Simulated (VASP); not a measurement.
# ZrHg (P4mm) in VASP: a series of runs, part 2 of 2

VASP 6.6.1.

### Step 3. Single point, PBEsol

The input, INCAR:

```
SYSTEM = ZrHg
ALGO     = Fast           ! electronic algorithm
EDIFF    = 1E-7           ! SCF threshold, eV
ENCUT    = 520            ! plane-wave cutoff, eV
GGA      = PS             ! functional
ISIF     = 2              ! what is computed and relaxed
ISMEAR   = 0              ! smearing method
LASPH    = .True.         ! aspherical terms in the spheres
LCHARG   = .False.        ! write CHGCAR
LREAL    = .False.        ! projectors in reciprocal space
LWAVE    = .False.        ! write WAVECAR
NBANDS   = 19             ! bands
NELM     = 100            ! most SCF steps
PREC     = Accurate       ! precision mode
SIGMA    = 0.15           ! smearing width, eV
```

The input, KPOINTS:

```
k-points
0
Gamma
  16 16 12
  0 0 0
```

The input, POSCAR:

```
ZrHg
1.0
    3.1470000000      0.0000000000      0.0000000000
    0.0000000000      3.1470000000      0.0000000000
    0.0000000000      0.0000000000      4.1700000000
Zr Hg
1 1
Direct
    0.5000000000      0.5000000000      0.5000000000
    0.0000000000      0.0000000000      0.0119904077
```

Potentials or basis: VASP PAW PBE potentials, release 64 (Zr_sv, Hg).

The run is started by

```console
$ cat potpaw_PBE.64/Zr_sv/POTCAR potpaw_PBE.64/Hg/POTCAR > POTCAR
$ mpirun -np 1 vasp_std > vasp.out
```

OUTCAR:

```text
SYSTEM = ZrHg
   EDIFF = 1E-7
   ENCUT = 520
   GGA = PS
   ISIF = 2
   ISMEAR = 0
   LASPH = .True.
   LREAL = .False.
   NELM = 100
   PREC = Accurate

 ion  position               nearest neighbor table
   1  0.500  0.500  0.500-   2 3.02   2 3.02   2 3.02   2 3.02   2 3.08   2 3.08   2 3.08   2 3.08

   2  0.000  0.000  0.012-   1 3.02   1 3.02   1 3.02   1 3.02   1 3.08   1 3.08   1 3.08   1 3.08

  LATTYP: Found a simple tetragonal cell.
 ALAT       =     3.1470000000
 C/A-ratio  =     1.3250714967

  Lattice vectors:

 A1 = (   3.1470000000,   0.0000000000,   0.0000000000)
 A2 = (   0.0000000000,   3.1470000000,   0.0000000000)
 A3 = (   0.0000000000,   0.0000000000,   4.1700000000)

Analysis of symmetry for initial positions (statically):
=====================================================================
 Subroutine PRICEL returns:
 Original cell was already a primitive cell.

 Routine SETGRP: Setting up the symmetry group for a
 simple tetragonal supercell.

 Subroutine GETGRP returns: Found  8 space group operations
 (whereof  8 operations were pure point group operations)
 out of a pool of 16 trial point group operations.

The static configuration has the point symmetry C_4v.

Analysis of symmetry for dynamics (positions and initial velocities):
=====================================================================
 Subroutine PRICEL returns:
 Original cell was already a primitive cell.

 Routine SETGRP: Setting up the symmetry group for a
 simple tetragonal supercell.

 Subroutine GETGRP returns: Found  8 space group operations
 (whereof  8 operations were pure point group operations)
 out of a pool of 16 trial point group operations.

The dynamic configuration has the point symmetry C_4v.

 Subroutine INISYM returns: Found  8 space group operations
 (whereof  8 operations are pure point group operations),
 and found     1 'primitive' translations

----------------------------------------------------------------------------------------

                                     Primitive cell

[... 112 lines left out ...]
  Fermi-wavevector in a.u.,A,eV,Ry     =   1.366162  2.581671 25.393879  1.866397
  Thomas-Fermi vector in A             =   2.492326
   LORBIT       =      0    0 simple, 1 ext, 2 COOP (PROOUT), +10 PAW based schemes
   GGA     = PS    functional components
   LHFCALC =     F    Hartree Fock is set to
   AEXX    =    0.0000 exact exchange contribution
   IVDW    =     0    specifies the selected vdW correction
   LEPSILON=     F    determine dielectric tensor
   LRPA    =     F    only Hartree local field effects (RPA)
 non-spin polarized calculation
 RMM-DIIS sequential band-by-band and
 Gauss-broadening in eV      SIGMA  =   0.15
  energy-cutoff  :      520.00
  volume of cell :       41.30
 maximum number of plane-waves:      1144
 NGX is ok and might be reduce to    24
   NGX = 11   NGY = 11   NGZ = 15

 number of electron      24.0000001 magnetization

 Free energy of the ion-electron system (eV)
  ---------------------------------------------------
  ext. energy  EPLUGINS =         0.00000000
  ---------------------------------------------------
  free energy    TOTEN  =       -10.25466121 eV

  energy without entropy =      -10.23072960  energy(sigma->0) =      -10.24269541

 E-fermi :   7.0786     XC(G=0): -11.8145

 val. band max:        7.0779882117   @ k =   0.1875   0.1875   0.0000
 cond. band min:       7.0793685441   @ k =   0.1875   0.1875   0.0833
 fundamental gap:      0.0013803324
 Fermi energy:         7.0786226811

 k-point     1 :       0.0000    0.0000    0.0000
  band No.  band energies     occupation
      1     -41.7597      2.00000
      2     -19.9334      2.00000
      3     -19.4650      2.00000
      4     -19.4650      2.00000
      5      -1.8371      2.00000
      6      -1.1858      2.00000
[... 505 lines left out ...]
      6      -0.5987      2.00000
[... 11 lines left out ...]
     18      17.3592      0.00000
     19      17.7149      0.00000

 [... further k-points ...]

------------------------ aborting loop because EDIFF is reached ----------------------------------------

  FORCE on cell =-STRESS in cart. coord.  units (eV):
  Direction    XX          YY          ZZ          XY          YZ          ZX
  --------------------------------------------------------------------------------------
  -------------------------------------------------------------------------------------
  Total       -0.1276941     -0.1276941      0.1296110      0.0000000      0.0000000      0.0000000
  in kB       -4.9539513     -4.9539513      5.0283187      0.0000000      0.0000000      0.0000000
  external PRESSURE =      -1.6265280 kB  Pullay stress =       0.0000000 kB

 VOLUME and BASIS-vectors are now :
 -----------------------------------------------------------------------------
  energy-cutoff  :      520.00
  volume of cell :       41.30
      direct lattice vectors                 reciprocal lattice vectors
     3.147000000  0.000000000  0.000000000     0.317762949  0.000000000  0.000000000
     0.000000000  3.147000000  0.000000000     0.000000000  0.317762949  0.000000000
     0.000000000  0.000000000  4.170000000     0.000000000  0.000000000  0.239808153

 POSITION                                       TOTAL-FORCE (eV/Angst)
 -----------------------------------------------------------------------------------
      1.57350      1.57350      2.08500        -0.000000     -0.000000      0.254252
      0.00000      0.00000      0.05000         0.000000      0.000000     -0.254252
 -----------------------------------------------------------------------------------
    total drift:                                0.000000      0.000000     -0.000095

  FREE ENERGIE OF THE ION-ELECTRON SYSTEM (eV)
  ---------------------------------------------------
  free  energy   TOTEN  =       -10.2546612146 eV

  energy  without entropy=      -10.2307295956  energy(sigma->0) =      -10.24269541
```

Run time: 3.9 min. Hardware: 1 thread of Intel Xeon Platinum 8259CL at 2.50GHz (Skylake/Cascade Lake), shared host; peak memory 0.36 GiB.

What came out:

* Free energy: -10.2547 eV
* Pressure: -0.2 GPa
* Largest force: 0.254 eV/Å
* Band gap on the k mesh: none (metal or under the smearing width)

Forces on the atoms (eV/Å):
```
Zr   0.000  0.000  0.254
Hg   0.000  0.000 -0.254
```

Levels at points of the mesh, in eV from the Fermi level:
```
           k point  band 8  band 9  band 10  band 11  band 12  band 13  band 14  band 15  band 16  band 17
(0.00, 0.00, 0.00)   -7.10   -7.10    -6.67    -0.79    -0.52     1.68     3.34     3.34     4.32     7.80
(0.50, 0.00, 0.00)   -7.17   -6.93    -3.75    -3.73    -1.36    -0.59     1.70     3.10     6.13     7.41
(0.50, 0.50, 0.00)   -7.57   -6.06    -2.98     0.47     0.47     1.72     1.72     1.84     4.64     5.79
(0.00, 0.00, 0.50)   -7.01   -6.65    -6.24    -4.47    -1.14     1.39     1.89     1.89     4.20    11.62
(0.50, 0.00, 0.50)   -7.08   -6.97    -4.29    -1.31    -0.42    -0.12     2.51     3.16     3.38     5.24
(0.50, 0.50, 0.50)   -6.80   -6.06    -2.76    -2.16    -2.16    -0.07     2.89     5.80     6.76     6.76
```

Caveat: the PAW data sets were made with another functional, which shifts forces and pressure a little. Spin-orbit coupling is left out, which matters for the levels of Hg.
